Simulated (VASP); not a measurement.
# Ca4V8HO23 (a cell with a defect) in VASP: single point with PBEsol

Aim: the single point of Ca4V8HO23 (a cell with a defect) with PBEsol.

All numbers are computed with VASP 6.6.1; they aren't measurements. Logs are shortened: lines on timing, memory, paths and dates and some standing lists are left out, and cuts for length are marked.

### Step 1. The cell of the first run

The cell holds a defect, 36 atoms: a = 8.027 Å, b = 11.336 Å, c = 11.018 Å, α = 42.06°, β = 91.62°, γ = 66.85°.

### Step 2. Single point, PBEsol

Contents of INCAR:

```
SYSTEM = Ca4V8HO23
PREC = Accurate ; ENCUT = 520
EDIFF = 1E-6 ; ISMEAR = 0
SIGMA = 0.01 ; LREAL = Auto
LASPH = .True. ; NELM = 80
ALGO = Normal ; ISIF = 2
LWAVE = .False. ; LCHARG = .False.
GGA = PS ; NELECT = 282.0
NBANDS = 166
```

Contents of KPOINTS:

```
Automatic mesh
0
Gamma
  1 1 1
  0.25 0.25 0.25
```

Contents of POSCAR:

```
Ca4V8HO23
1.0
   -1.6434436666      3.6165548971      6.9751952066
    8.7619547602      0.0000000000      7.1928545613
   10.4053984268      3.6165548971      0.2176593547
Ca V O H
4 8 23 1
Direct
    0.0041963204     -0.0051460959     -0.0059506076
   -0.0054347766      0.0106901817      0.4991323282
    0.4994612981      0.5052315584      0.0041215977
    0.5078593197      0.5021519980      0.4908748436
    0.2148735858      0.4596940873      0.2844083944
    0.1992846152      0.4610925264      0.7989203729
    0.7175586172      0.9597812684      0.2807548454
    0.7141526622      0.9603557900      0.7837874339
    0.2858555778      0.0347034532      0.2193802714
    0.2849730969      0.0429036219      0.7135651210
    0.7855112727      0.5444742615      0.2129755136
    0.7787146515      0.5416997039      0.7121859222
    0.4245298205      0.1801152639      0.0608206529
    0.4221315732      0.1814397984      0.5762376817
    0.9215748950      0.6862838752      0.0768605166
    0.9377728913      0.6662276496      0.5734179955
    0.0779447208      0.3188517310      0.4198600757
    0.0642567022      0.3297667470      0.9341176007
    0.5801901310      0.8223661720      0.4183923881
    0.5787450791      0.8182792825      0.9208803490
    0.2535593653      0.6127926390      0.2569053114
    0.2360261933      0.6153686895      0.7618999685
    0.7409551931      0.1139202287      0.2586399495
    0.7419707104      0.1242353411      0.7455276616
    0.3162215078      0.4285973336      0.1771338895
    0.8257228375      0.9364328449      0.1718977468
    0.8214485552      0.9235102734      0.6823224165
    0.2517779697      0.8837681842      0.2435143803
    0.2475443560      0.8841773924      0.7508697770
    0.7493333884      0.3860621117      0.2481420373
    0.7548591328      0.3810836018      0.7457116516
    0.1931899510      0.0456658816      0.3417235930
    0.1824853763      0.0818410756      0.8155854647
    0.6821468964      0.5811743269      0.3162468689
    0.6558218148      0.5823909027      0.8046486323
    0.3082371505      0.4388708931      0.6869525417
```

Potentials or basis: VASP PAW PBE potentials, release 64 (Ca_sv, V_sv, O, H).

Run with:

```bash
> cat potpaw_PBE.64/Ca_sv/POTCAR potpaw_PBE.64/V_sv/POTCAR potpaw_PBE.64/O/POTCAR potpaw_PBE.64/H/POTCAR > POTCAR
> mpirun -np 1 vasp_std > vasp.out
```

OUTCAR:

```text
SYSTEM = Ca4V8HO23
   PREC = Accurate
   ENCUT = 520
   EDIFF = 1E-6
   ISMEAR = 0
   LREAL = Auto
   LASPH = .True.
   NELM = 80
   ISIF = 2
   GGA = PS
   NELECT = 282.0

 ion  position               nearest neighbor table
   1  0.004  0.995  0.994-  33 2.30  26 2.30  24 2.32  21 2.32  31 2.38  28 2.38
   2  0.995  0.011  0.499-  27 2.29  30 2.29  32 2.31  29 2.31  23 2.40  22 2.41
   3  0.499  0.505  0.004-  30 2.29  25 2.29  35 2.31  29 2.32  23 2.40  22 2.41
   4  0.508  0.502  0.491-  34 2.25  21 2.30  24 2.30  31 2.35  28 2.36
   5  0.215  0.460  0.284-  25 1.62  21 1.69  14 1.89  15 1.89  17 1.98
   6  0.199  0.461  0.799-  22 1.63  36 1.64  13 1.81  16 1.81  18 1.92
   7  0.718  0.960  0.281-  26 1.62  23 1.67  13 1.93  16 1.93  19 1.97
   8  0.714  0.960  0.784-  27 1.62  24 1.69  14 1.89  15 1.89  20 1.98
   9  0.286  0.035  0.219-  32 1.62  28 1.66  19 1.89  18 1.90  13 2.07
  10  0.285  0.043  0.714-  33 1.62  29 1.68  17 1.90  20 1.90  14 1.97
  11  0.786  0.544  0.213-  34 1.63  30 1.69  20 1.89  17 1.89  15 1.98
  12  0.779  0.542  0.712-  35 1.62  31 1.66  19 1.89  18 1.91  16 2.07
  13  0.425  0.180  0.061-   6 1.81   7 1.93   9 2.07
  14  0.422  0.181  0.576-   5 1.89   8 1.89  10 1.97
  15  0.922  0.686  0.077-   8 1.89   5 1.89  11 1.98
  16  0.938  0.666  0.573-   6 1.81   7 1.93  12 2.07
  17  0.078  0.319  0.420-  11 1.89  10 1.90   5 1.98
  18  0.064  0.330  0.934-   9 1.90  12 1.91   6 1.92
  19  0.580  0.822  0.418-  12 1.89   9 1.89   7 1.97
  20  0.579  0.818  0.921-  11 1.89  10 1.90   8 1.98
  21  0.254  0.613  0.257-   5 1.69   4 2.30   1 2.32
  22  0.236  0.615  0.762-   6 1.63   2 2.41   3 2.41
  23  0.741  0.114  0.259-   7 1.67   2 2.40   3 2.40
  24  0.742  0.124  0.746-   8 1.69   4 2.30   1 2.32
  25  0.316  0.429  0.177-   5 1.62   3 2.29
  26  0.826  0.936  0.172-   7 1.62   1 2.30
  27  0.821  0.924  0.682-   8 1.62   2 2.29
  28  0.252  0.884  0.244-   9 1.66   4 2.36   1 2.38
  29  0.248  0.884  0.751-  10 1.68   2 2.31   3 2.32
  30  0.749  0.386  0.248-  11 1.69   3 2.29   2 2.29
  31  0.755  0.381  0.746-  12 1.66   4 2.35   1 2.38
  32  0.193  0.046  0.342-   9 1.62   2 2.31
  33  0.182  0.082  0.816-  10 1.62   1 2.30
  34  0.682  0.581  0.316-  11 1.63   4 2.25
  35  0.656  0.582  0.805-  12 1.62   3 2.31
  36  0.308  0.439  0.687-   6 1.64

  LATTYP: Found a base centered monoclinic cell.
 ALAT       =    14.3323766704
 B/A-ratio  =     0.5046692506
 C/A-ratio  =     0.7909491654
 COS(beta)  =    -0.4403374427

  Lattice vectors:

 A1 = (   1.6434436666,  -3.6165548971,  -6.9751952066)
 A2 = (   1.6434436666,   3.6165548971,  -6.9751952066)
 A3 = (   8.7619547602,   0.0000000000,   7.1928545613)

Analysis of symmetry for initial positions (statically):
=====================================================================
 Subroutine PRICEL returns:
 Original cell was already a primitive cell.

 Routine SETGRP: Setting up the symmetry group for a
 base centered monoclinic supercell.

 Subroutine GETGRP returns: Found  1 space group operations
 (whereof  1 operations were pure point group operations)
 out of a pool of  4 trial point group operations.

The static configuration has the point symmetry C_1 .

Analysis of symmetry for dynamics (positions and initial velocities):
=====================================================================
 Subroutine PRICEL returns:
 Original cell was already a primitive cell.

 Routine SETGRP: Setting up the symmetry group for a
 base centered monoclinic supercell.

 Subroutine GETGRP returns: Found  1 space group operations
 (whereof  1 operations were pure point group operations)
 out of a pool of  4 trial point group operations.

The dynamic configuration has the point symmetry C_1 .

 Subroutine INISYM returns: Found  1 space group operations
 (whereof  1 operations are pure point group operations),
 and found     1 'primitive' translations

----------------------------------------------------------------------------------------

                                     Primitive cell

  volume of cell :     527.5642

  direct lattice vectors                    reciprocal lattice vectors
    -1.643443667  3.616554897  6.975195207    -0.049308413  0.138253121  0.060064900
     8.761954760  0.000000000  7.192854561     0.046324219 -0.138253121  0.082597150
    10.405398427  3.616554897  0.217659355     0.049308413  0.138253121 -0.060064900

  length of vectors
     8.027062014 11.336181366 11.018128758     0.158597091  0.167577289  0.158597091

  position of ions in fractional coordinates (direct lattice)
     0.004196320  0.994853904  0.994049392
     0.994565223  0.010690182  0.499132328
     0.499461298  0.505231558  0.004121598
     0.507859320  0.502151998  0.490874844
     0.214873586  0.459694087  0.284408394
     0.199284615  0.461092526  0.798920373
[... 28 lines left out ...]
     0.655821815  0.582390903  0.804648632
     0.308237150  0.438870893  0.686952542

  ion indices of the primitive-cell ions
   primitive index   ion index
                 1           1
                 2           2
                 3           3
                 4           4
                 5           5
                 6           6
[... 28 lines left out ...]
                35          35
                36          36

----------------------------------------------------------------------------------------

 KPOINTS: Automatic mesh

Automatic generation of k-mesh.
 Grid dimensions read from file:
 generate k-points for:    1    1    1

 Generating k-lattice:

  Cartesian coordinates                     Fractional coordinates (reciprocal lattice)
    -0.049308413  0.138253121  0.060064900     1.000000000  0.000000000 -0.000000000
     0.046324219 -0.138253121  0.082597150     0.000000000  1.000000000 -0.000000000
     0.049308413  0.138253121 -0.060064900     0.000000000  0.000000000  1.000000000

  Length of vectors
     0.158597091  0.167577289  0.158597091

  Shift w.r.t. Gamma in fractional coordinates (k-lattice)
     0.250000000  0.250000000  0.250000000

 Subroutine IBZKPT returns following result:
 ===========================================

 Found      2 irreducible k-points:

 Following reciprocal coordinates:
            Coordinates               Weight
  0.250000  0.250000  0.250000      2.000000
 -0.000000 -0.250000  0.000000      2.000000
   k-points           NKPTS =      2   k-points in BZ     NKDIM =      2   number of bands    NBANDS=    166
   number of dos      NEDOS =    301   number of ions     NIONS =     36
   total plane-waves  NPLWV = 423360
   dimension x,y,z NGX =    60 NGY =   84 NGZ =   84
   dimension x,y,z NGXF=   120 NGYF=  168 NGZF=  168
   ions per type =               4   8  23   1
   NGX,Y,Z   is equivalent  to a cutoff of  12.43, 12.32, 12.67 a.u.
   NGXF,Y,Z  is equivalent  to a cutoff of  24.85, 24.64, 25.35 a.u.
 SYSTEM =  Ca4V8HO23
   PREC   = accura    normal or accurate (medium, high low for compatibility)
   ISTART =      0    job   : 0-new  1-cont  2-samecut
   ICHARG =      2    charge: 1-file 2-atom 10-const
   ISPIN  =      1    spin polarized calculation?
   LNONCOLLINEAR =      F non collinear calculations
   LSORBIT =      F    spin-orbit coupling
   LASPH  =      T    aspherical Exc in radial PAW
   ENCUT  =  520.0 eV  38.22 Ry    6.18 a.u.  14.93 21.08 20.49*2*pi/ulx,y,z
   NELM   =     80;   NELMIN=  2; NELMDL= -5     # of ELM steps
   EDIFF  = 0.1E-05   stopping-criterion for ELM
   LREAL  =      T    real-space projection
   EDIFFG = 0.1E-04   stopping-criterion for IOM
   NSW    =      0    number of steps for IOM
   IBRION =     -1    ionic relax: 0-MD 1-quasi-New 2-CG
   NFREE  =      0    steps in history (QN), initial steepest desc. (CG)
   ISIF   =      2    stress and relaxation
   ISYM   =      2    0-nonsym 1-usesym 2-fastsym
   POTIM  = 0.5000    time-step for ionic-motion
   TEBEG  =    0.0;   TEEND  =   0.0 temperature during run
   PSTRESS=    0.0 pullay stress
   NELECT =     282.0000    total number of electrons
   NUPDOWN=      -1.0000    fix difference up-down
   EMIN   =  10.00;   EMAX   =-10.00  energy-range for DOS
   EFERMI =   0.00;   METHOD = LEGACY
   ISMEAR =     0;   SIGMA  =   0.01  broadening in eV -4-tet -1-fermi 0-gaus
   EFERMI_NEDOS =   21; number of points for ismear=-14 and -15
   IALGO  =     38    algorithm
   IMIX   =      4    mixing-type and parameters
     AMIX     =   0.40;   BMIX     =  1.00
     AMIX_MAG =   1.60;   BMIX_MAG =  1.00
  volume/ion in A,a.u.               =      14.65        98.89
  Fermi-wavevector in a.u.,A,eV,Ry     =   1.328616  2.510720 24.017277  1.765220
  Thomas-Fermi vector in A             =   2.457840
   LORBIT       =      0    0 simple, 1 ext, 2 COOP (PROOUT), +10 PAW based schemes
   GGA     = PS    functional components
   LHFCALC =     F    Hartree Fock is set to
   AEXX    =    0.0000 exact exchange contribution
   IVDW    =     0    specifies the selected vdW correction
   LEPSILON=     F    determine dielectric tensor
   LRPA    =     F    only Hartree local field effects (RPA)
 non-spin polarized calculation
 Gauss-broadening in eV      SIGMA  =   0.01
  energy-cutoff  :      520.00
  volume of cell :      527.56
 maximum number of plane-waves:     14205
 NGX is ok and might be reduce to    60
   NGX = 29   NGY = 43   NGZ = 41

 number of electron     282.0000005 magnetization

 Free energy of the ion-electron system (eV)
  ---------------------------------------------------
  ext. energy  EPLUGINS =         0.00000000
  ---------------------------------------------------
  free energy    TOTEN  =      -302.23239798 eV

  energy without entropy =     -302.23239798  energy(sigma->0) =     -302.23239798

 E-fermi :   0.1698     XC(G=0):  -9.2479

 val. band max:        0.0900665347   @ k =  -0.0000  -0.2500   0.0000
 cond. band min:       2.3302948601   @ k =  -0.0000  -0.2500   0.0000
 fundamental gap:      2.2402283255
 Fermi energy:         0.1697992790

 k-point     1 :       0.2500    0.2500    0.2500
  band No.  band energies     occupation
      1     -63.7321      2.00000
      2     -63.5247      2.00000
      3     -63.5189      2.00000
      4     -63.5168      2.00000
      5     -63.3251      2.00000
      6     -63.2809      2.00000
[... 145 lines left out ...]
    152       3.6926      0.00000
    153       3.7968      0.00000

 k-point     2 :      -0.0000   -0.2500    0.0000
  band No.  band energies     occupation
      1     -63.7321      2.00000
      2     -63.5247      2.00000
      3     -63.5189      2.00000
      4     -63.5168      2.00000
      5     -63.3251      2.00000
      6     -63.2809      2.00000
[... 145 lines left out ...]
    152       3.6933      0.00000
    153       3.7949      0.00000
 [bands above 153 left out]

------------------------ aborting loop because EDIFF is reached ----------------------------------------

  FORCE on cell =-STRESS in cart. coord.  units (eV):
  Direction    XX          YY          ZZ          XY          YZ          ZX
  --------------------------------------------------------------------------------------
  -------------------------------------------------------------------------------------
  Total       -2.8060591     -5.5977479     -4.0100088      0.0317007     -0.0283825     -0.8257904
  in kB       -8.5218145    -16.9999876    -12.1781297      0.0962729     -0.0861956     -2.5078704
  external PRESSURE =     -12.5666439 kB  Pullay stress =       0.0000000 kB

 VOLUME and BASIS-vectors are now :
 -----------------------------------------------------------------------------
  energy-cutoff  :      520.00
  volume of cell :      527.56
      direct lattice vectors                 reciprocal lattice vectors
    -1.643443667  3.616554897  6.975195207    -0.049308413  0.138253121  0.060064900
     8.761954760  0.000000000  7.192854561     0.046324219 -0.138253121  0.082597150
    10.405398427  3.616554897  0.217659355     0.049308413  0.138253121 -0.060064900

 POSITION                                       TOTAL-FORCE (eV/Angst)
 -----------------------------------------------------------------------------------
     19.05345      3.61021      7.40147         0.007322      0.014325      0.002448
      3.65283      5.40204      7.12282        -0.020271     -0.004281     -0.002922
      3.64887      1.82124      7.11879        -0.017317     -0.010996     -0.003610
      8.67294      3.61198      7.26117         0.032334     -0.012985     -0.014482
      6.63407      1.80568      4.86720         0.182737     -0.008356     -0.177807
     12.02564      3.61006      4.88051        -0.171463     -0.027720     -0.180908
[... 28 lines left out ...]
     12.39777      5.28187      8.93868         0.267333     -0.015819     -0.092964
     10.48681      3.59916      5.45627         0.009574      0.022137      0.002025
 -----------------------------------------------------------------------------------
    total drift:                                0.011693     -0.000663     -0.001385

  FREE ENERGIE OF THE ION-ELECTRON SYSTEM (eV)
  ---------------------------------------------------
  free  energy   TOTEN  =      -302.2323979831 eV

  energy  without entropy=     -302.2323979831  energy(sigma->0) =     -302.23239798
```

Wall time 11 min (1 thread of Intel Xeon Platinum 8375C at 2.90GHz (Ice Lake), shared host); peak memory 0.89 GiB.

Results:

- Free energy: -302.2324 eV
- Largest force: 0.312 eV/Å

Forces on the atoms (eV/Å):
```
Ca   0.007  0.014  0.002
Ca  -0.020 -0.004 -0.003
Ca  -0.017 -0.011 -0.004
Ca   0.032 -0.013 -0.014
V    0.183 -0.008 -0.178
V   -0.171 -0.028 -0.181
V    0.167  0.016 -0.213
V    0.176 -0.005 -0.173
V   -0.164 -0.006  0.208
V   -0.176  0.006  0.172
V   -0.171  0.007  0.164
V   -0.152  0.032  0.234
O   -0.030  0.049  0.008
O    0.000  0.020  0.011
O    0.012  0.022  0.016
O    0.013 -0.028  0.018
O   -0.001 -0.024 -0.016
O    0.010 -0.022 -0.035
O    0.002 -0.038 -0.016
O   -0.008 -0.021 -0.017
O    0.062 -0.013  0.106
O    0.138 -0.016  0.236
O    0.108 -0.004  0.133
O    0.066 -0.017  0.114
O   -0.278 -0.006  0.071
O   -0.294 -0.006  0.107
O   -0.276  0.001  0.068
O   -0.098  0.004 -0.131
O   -0.063  0.021 -0.124
O   -0.049  0.015 -0.104
O   -0.096  0.018 -0.154
O    0.282  0.029 -0.098
O    0.277  0.003 -0.060
O    0.254  0.006 -0.055
O    0.267 -0.016 -0.093
H    0.010  0.022  0.002
```

Caveat: the k points lie up to 1.00 Å⁻¹ apart; the cell carries a net charge on a neutralising background, which shifts energy and pressure; the cell is charged against a uniform background, so pressure and absolute levels hang on convention; the PAW data sets were made with another functional, which shifts forces and pressure a little.
